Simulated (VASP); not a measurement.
# LaS in VASP: a series of runs

The runs below take LaS through single point, relaxation of the atoms, with PBEsol.

Program: VASP 6.6.1. These are calculated values, not measurements. Logs are shortened: lines on timing, memory, paths and dates and some standing lists are left out, and cuts for length are marked.

## 1. The cell of the first run

The typed cell holds 2 atoms: a = 4.139 Å, b = 4.139 Å, c = 4.139 Å, α = 60.00°, β = 60.00°, γ = 60.00°.

## 2. Single point, PBEsol

Input file INCAR:

```
SYSTEM = LaS
PREC     = Accurate       ! precision mode
ENCUT    = 500            ! plane-wave cutoff, eV
EDIFF    = 1E-6           ! SCF threshold, eV
ISMEAR   = -1             ! smearing method
SIGMA    = 0.1            ! smearing width, eV
LREAL    = .False.        ! projectors in reciprocal space
LASPH    = .True.         ! aspherical terms in the spheres
NELM     = 200            ! most SCF steps
ALGO     = Normal         ! electronic algorithm
ISIF     = 2              ! what is computed and relaxed
LWAVE    = .False.        ! write WAVECAR
LCHARG   = .False.        ! write CHGCAR
GGA      = PS             ! functional
NBANDS   = 16             ! bands
GGA_COMPAT= .False.      
LMAXMIX  = 6              ! l up to which the mixer works
```

Input file KPOINTS:

```
Automatic mesh
0
Gamma
  5 5 5
  0 0 0
```

Input file POSCAR:

```
LaS
1.0
    0.0000000000      2.9270000000      2.9270000000
    2.9270000000      0.0000000000      2.9270000000
    2.9270000000      2.9270000000      0.0000000000
La S
1 1
Direct
    0.0010754655     -0.0008773212      0.0015525759
    0.5014922850      0.4989770980      0.5012029618
```

Potentials or basis: VASP PAW PBE potentials, release 64 (La, S).

Command:

```bash
$ cat potpaw_PBE.64/La/POTCAR potpaw_PBE.64/S/POTCAR > POTCAR
$ mpirun -np 1 vasp_std > vasp.out
```

OUTCAR:

```text
SYSTEM = LaS
   PREC = Accurate
   ENCUT = 500
   EDIFF = 1E-6
   ISMEAR = -1
   LREAL = .False.
   LASPH = .True.
   NELM = 200
   ISIF = 2
   GGA = PS

 ion  position               nearest neighbor table
   1  0.001  0.999  0.002-   2 2.93   2 2.93   2 2.93   2 2.93   2 2.93   2 2.93
   2  0.501  0.499  0.501-   1 2.93   1 2.93   1 2.93   1 2.93   1 2.93   1 2.93

  LATTYP: Found a face centered cubic cell.
 ALAT       =     5.8540000000

  Lattice vectors:

 A1 = (   0.0000000000,   2.9270000000,   2.9270000000)
 A2 = (   2.9270000000,   0.0000000000,   2.9270000000)
 A3 = (   2.9270000000,   2.9270000000,   0.0000000000)

Analysis of symmetry for initial positions (statically):
=====================================================================
 Subroutine PRICEL returns:
 Original cell was already a primitive cell.

 Routine SETGRP: Setting up the symmetry group for a
 face centered cubic supercell.

 Subroutine GETGRP returns: Found  1 space group operations
 (whereof  1 operations were pure point group operations)
 out of a pool of 48 trial point group operations.

The static configuration has the point symmetry C_1 .

Analysis of symmetry for dynamics (positions and initial velocities):
=====================================================================
 Subroutine PRICEL returns:
 Original cell was already a primitive cell.

 Routine SETGRP: Setting up the symmetry group for a
 face centered cubic supercell.

 Subroutine GETGRP returns: Found  1 space group operations
 (whereof  1 operations were pure point group operations)
 out of a pool of 48 trial point group operations.

The dynamic configuration has the point symmetry C_1 .

 Subroutine INISYM returns: Found  1 space group operations
 (whereof  1 operations are pure point group operations),
 and found     1 'primitive' translations

----------------------------------------------------------------------------------------

                                     Primitive cell

  volume of cell :      50.1531

  direct lattice vectors                    reciprocal lattice vectors
     0.000000000  2.927000000  2.927000000    -0.170823369  0.170823369  0.170823369
     2.927000000  0.000000000  2.927000000     0.170823369 -0.170823369  0.170823369
     2.927000000  2.927000000  0.000000000     0.170823369  0.170823369 -0.170823369

  length of vectors
     4.139403097  4.139403097  4.139403097     0.295874754  0.295874754  0.295874754

  position of ions in fractional coordinates (direct lattice)
     0.001075466  0.999122679  0.001552576
     0.501492285  0.498977098  0.501202962

  ion indices of the primitive-cell ions
   primitive index   ion index
                 1           1
                 2           2

----------------------------------------------------------------------------------------

 KPOINTS: Automatic mesh

Automatic generation of k-mesh.
 Grid dimensions read from file:
 generate k-points for:    5    5    5

 Generating k-lattice:

  Cartesian coordinates                     Fractional coordinates (reciprocal lattice)
    -0.034164674  0.034164674  0.034164674     0.200000000  0.000000000  0.000000000
     0.034164674 -0.034164674  0.034164674     0.000000000  0.200000000  0.000000000
     0.034164674  0.034164674 -0.034164674     0.000000000  0.000000000  0.200000000

  Length of vectors
     0.059174951  0.059174951  0.059174951

  Shift w.r.t. Gamma in fractional coordinates (k-lattice)
     0.000000000  0.000000000  0.000000000

 Subroutine IBZKPT returns following result:
 ===========================================

 Found     63 irreducible k-points:

 Following reciprocal coordinates:
            Coordinates               Weight
  0.000000  0.000000  0.000000      1.000000
  0.200000  0.000000  0.000000      2.000000
  0.000000  0.200000  0.000000      2.000000
  0.000000  0.000000  0.200000      2.000000
  0.200000  0.200000  0.200000      2.000000
  0.400000  0.000000  0.000000      2.000000
[... 16 lines left out ...]
  0.200000  0.400000  0.400000      2.000000
  0.400000  0.000000  0.200000      2.000000
 [... further k-points ...]
   k-points           NKPTS =     63   k-points in BZ     NKDIM =     63   number of bands    NBANDS=     16
   number of dos      NEDOS =    301   number of ions     NIONS =      2
   total plane-waves  NPLWV =  27000
   dimension x,y,z NGX =    30 NGY =   30 NGZ =   30
   dimension x,y,z NGXF=    60 NGYF=   60 NGZF=   60
   ions per type =               1   1
   NGX,Y,Z   is equivalent  to a cutoff of  12.05, 12.05, 12.05 a.u.
   NGXF,Y,Z  is equivalent  to a cutoff of  24.10, 24.10, 24.10 a.u.
 SYSTEM =  LaS
   PREC   = accura    normal or accurate (medium, high low for compatibility)
   ISTART =      0    job   : 0-new  1-cont  2-samecut
   ICHARG =      2    charge: 1-file 2-atom 10-const
   ISPIN  =      1    spin polarized calculation?
   LNONCOLLINEAR =      F non collinear calculations
   LSORBIT =      F    spin-orbit coupling
   LASPH  =      T    aspherical Exc in radial PAW
   ENCUT  =  500.0 eV  36.75 Ry    6.06 a.u.   7.55  7.55  7.55*2*pi/ulx,y,z
   NELM   =    200;   NELMIN=  2; NELMDL= -5     # of ELM steps
   EDIFF  = 0.1E-05   stopping-criterion for ELM
   LREAL  =      F    real-space projection
   EDIFFG = 0.1E-04   stopping-criterion for IOM
   NSW    =      0    number of steps for IOM
   IBRION =     -1    ionic relax: 0-MD 1-quasi-New 2-CG
   NFREE  =      0    steps in history (QN), initial steepest desc. (CG)
   ISIF   =      2    stress and relaxation
   ISYM   =      2    0-nonsym 1-usesym 2-fastsym
   POTIM  = 0.5000    time-step for ionic-motion
   TEBEG  =    0.0;   TEEND  =   0.0 temperature during run
   PSTRESS=    0.0 pullay stress
   NELECT =      17.0000    total number of electrons
   NUPDOWN=      -1.0000    fix difference up-down
   EMIN   =  10.00;   EMAX   =-10.00  energy-range for DOS
   EFERMI =   0.00;   METHOD = LEGACY
   ISMEAR =    -1;   SIGMA  =   0.10  broadening in eV -4-tet -1-fermi 0-gaus
   EFERMI_NEDOS =   21; number of points for ismear=-14 and -15
   IALGO  =     38    algorithm
   IMIX   =      4    mixing-type and parameters
     AMIX     =   0.40;   BMIX     =  1.00
     AMIX_MAG =   1.60;   BMIX_MAG =  1.00
  volume/ion in A,a.u.               =      25.08       169.23
  Fermi-wavevector in a.u.,A,eV,Ry     =   1.141454  2.157035 17.727265  1.302917
  Thomas-Fermi vector in A             =   2.278154
   LORBIT       =      0    0 simple, 1 ext, 2 COOP (PROOUT), +10 PAW based schemes
   GGA     = PS    functional components
   LHFCALC =     F    Hartree Fock is set to
   AEXX    =    0.0000 exact exchange contribution
   IVDW    =     0    specifies the selected vdW correction
   LEPSILON=     F    determine dielectric tensor
   LRPA    =     F    only Hartree local field effects (RPA)
 non-spin polarized calculation
  energy-cutoff  :      500.00
  volume of cell :       50.15
 maximum number of plane-waves:      1295
 NGX is ok and might be reduce to    30
   NGX = 15   NGY = 15   NGZ = 15

 number of electron      16.9999998 magnetization

 Free energy of the ion-electron system (eV)
  ---------------------------------------------------
  ext. energy  EPLUGINS =         0.00000000
  ---------------------------------------------------
  free energy    TOTEN  =       -14.22512993 eV

  energy without entropy =      -14.18905181  energy(sigma->0) =      -14.20709087

 E-fermi :   8.7117     XC(G=0): -10.2416

 val. band max:        8.6892657548   @ k =   0.4000  -0.4000   0.2000
 cond. band min:       8.9333913125   @ k =   0.2000   0.2000   0.2000
 fundamental gap:      0.2441255577
 Fermi energy:         8.7117013351

 k-point     1 :       0.0000    0.0000    0.0000
  band No.  band energies     occupation
      1     -24.2418      2.00000
      2      -7.7540      2.00000
      3      -7.7540      2.00000
      4      -7.7540      2.00000
      5      -5.0858      2.00000
      6       5.5477      2.00000
[... 8 lines left out ...]
     15      10.2378      0.00000
     16      10.9303      0.00000

 k-point     2 :       0.2000    0.0000    0.0000
  band No.  band energies     occupation
      1     -24.2151      2.00000
      2      -8.2878      2.00000
      3      -7.7745      2.00000
      4      -7.7745      2.00000
      5      -4.4603      2.00000
      6       4.4566      2.00000
[... 8 lines left out ...]
     15      10.9359      0.00000
     16      11.0590      0.00000

 k-point     3 :       0.0000    0.2000    0.0000
  band No.  band energies     occupation
      1     -24.2151      2.00000
      2      -8.2878      2.00000
      3      -7.7745      2.00000
      4      -7.7745      2.00000
      5      -4.4603      2.00000
      6       4.4566      2.00000
[... 8 lines left out ...]
     15      10.9359      0.00000
     16      11.0590      0.00000

 k-point     4 :       0.0000    0.0000    0.2000
  band No.  band energies     occupation
      1     -24.2151      2.00000
      2      -8.2878      2.00000
      3      -7.7745      2.00000
      4      -7.7745      2.00000
      5      -4.4603      2.00000
      6       4.4566      2.00000
[... 8 lines left out ...]
     15      10.9359      0.00000
     16      11.0590      0.00000
[... 324 lines left out ...]
 k-point    22 :      -0.2000    0.2000   -0.2000
  band No.  band energies     occupation
      1     -24.1688      2.00000
      2      -8.6313      2.00000
      3      -7.9297      2.00000
      4      -7.9027      2.00000
      5      -4.1764      2.00000
      6       3.7979      2.00000
[... 8 lines left out ...]
     15      10.9192      0.00000
     16      11.1751      0.00000

 k-point    23 :       0.2000    0.4000    0.4000
  band No.  band energies     occupation
      1     -24.1688      2.00000
      2      -8.6313      2.00000
      3      -7.9297      2.00000
      4      -7.9027      2.00000
      5      -4.1764      2.00000
      6       3.7979      2.00000
[... 8 lines left out ...]
     15      10.9192      0.00000
     16      11.1751      0.00000

 k-point    24 :       0.4000    0.0000    0.2000
  band No.  band energies     occupation
      1     -24.1688      2.00000
      2      -8.6313      2.00000
      3      -7.9297      2.00000
      4      -7.9027      2.00000
      5      -4.1764      2.00000
      6       3.7979      2.00000
[... 8 lines left out ...]
     15      10.9192      0.00000
     16      11.1751      0.00000

 [... further k-points ...]

------------------------ aborting loop because EDIFF is reached ----------------------------------------

  FORCE on cell =-STRESS in cart. coord.  units (eV):
  Direction    XX          YY          ZZ          XY          YZ          ZX
  --------------------------------------------------------------------------------------
  -------------------------------------------------------------------------------------
  Total       -0.6878977     -0.6879517     -0.6879512      0.0000001      0.0000114      0.0000068
  in kB      -21.9753741    -21.9771005    -21.9770838      0.0000044      0.0003636      0.0002186
  external PRESSURE =     -21.9765195 kB  Pullay stress =       0.0000000 kB

 VOLUME and BASIS-vectors are now :
 -----------------------------------------------------------------------------
  energy-cutoff  :      500.00
  volume of cell :       50.15
      direct lattice vectors                 reciprocal lattice vectors
     0.000000000  2.927000000  2.927000000    -0.170823369  0.170823369  0.170823369
     2.927000000  0.000000000  2.927000000     0.170823369 -0.170823369  0.170823369
     2.927000000  2.927000000  0.000000000     0.170823369  0.170823369 -0.170823369

 POSITION                                       TOTAL-FORCE (eV/Angst)
 -----------------------------------------------------------------------------------
      2.92898      0.00769      2.92758        -0.009096      0.001028      0.004940
      2.92753      2.93489      2.92837         0.009096     -0.001028     -0.004940
 -----------------------------------------------------------------------------------
    total drift:                               -0.000099     -0.000327     -0.000024

  FREE ENERGIE OF THE ION-ELECTRON SYSTEM (eV)
  ---------------------------------------------------
  free  energy   TOTEN  =       -14.2251299333 eV

  energy  without entropy=      -14.1890518086  energy(sigma->0) =      -14.20709087
```

Wall time 72 s (1 thread of AMD EPYC 7R43 (Zen 3), shared host); peak memory 0.18 GiB.

What came out:

* Free energy: -14.2251 eV
* Pressure: -2.2 GPa
* Largest force: 0.010 eV/Å
* Band gap on the k mesh: zero (an odd number of electrons rules out a gap without spin polarisation)

Forces in eV/Å, atoms in the order of the input:
```
La  -0.009  0.001  0.005
S    0.009 -0.001 -0.005
```

Caveat: the k points lie up to 0.37 Å⁻¹ apart, too coarse for converged energies and pressures of a metal; the PAW data sets were made with another functional, which shifts forces and pressure a little; spin-orbit coupling is left out, which moves the levels of the heavy elements.

## 3. Relaxation of the atoms, PBEsol

Input file INCAR:

```
  PREC = Accurate
  ENCUT = 450
  EDIFF = 1E-7
  ISMEAR = -1
  SIGMA = 0.1
  LREAL = F
  LASPH = T
  NELM = 200
  ALGO = Normal
  ISIF = 2
  LWAVE = F
  LCHARG = F
  GGA = PS
  IBRION = 2
  NSW = 80
  EDIFFG = -0.01
  GGA_COMPAT = F
  NELMIN = 4
  LMAXMIX = 6
```

Input file KPOINTS:

```
regular mesh
0
Gamma
  5 5 5
```

Input file POSCAR:

```
LaS
1.0
    0.0000000000      2.9270000000      2.9270000000
    2.9270000000      0.0000000000      2.9270000000
    2.9270000000      2.9270000000      0.0000000000
La S
1 1
Direct
    0.0000000000      0.0000000000      0.0000000000
    0.5000000000      0.5000000000      0.5000000000
```

Potentials or basis: VASP PAW PBE potentials, release 64 (La, S).

Command:

```bash
$ cat potpaw_PBE.64/La/POTCAR potpaw_PBE.64/S/POTCAR > POTCAR
$ mpirun -np 1 vasp_std > vasp.out
```

It took 18 s on 1 thread of AMD EPYC 7R43 (Zen 3), shared host; peak memory 0.14 GiB.

It converged, with:

| Quantity | Value |
| --- | --- |
| Free energy | -14.2250 eV |
| Pressure after relaxing | -2.2 GPa |
| Band gap on the k mesh | zero (an odd number of electrons rules out a gap without spin polarisation) |

Final structure:
```
La S
1.0
     0.00000    2.92700    2.92700
     2.92700    0.00000    2.92700
     2.92700    2.92700    0.00000
La S
1 1
Direct
  0.00000 0.00000 0.00000
  0.50000 0.50000 0.50000
```

Levels at points of the mesh, in eV from the Fermi level:
| k point | band 6 | band 7 | band 8 | band 9 | band 10 | band 11 |
| --- | --- | --- | --- | --- | --- | --- |
| (0.00, 0.00, 0.00) | -3.16 | -3.16 | -3.16 | 0.23 | 0.23 | 0.23 |

Caveat: the k points lie up to 0.37 Å⁻¹ apart, too coarse for converged energies and pressures of a metal; the relaxation stopped at its first step, so nothing moved; the PAW data sets were made with another functional, which shifts forces and pressure a little; spin-orbit coupling is left out, which moves the levels of the heavy elements.

(Continued in part 2 of 2.)

The gap in the log of VASP goes by the Fermi energy; the results here count the filled bands.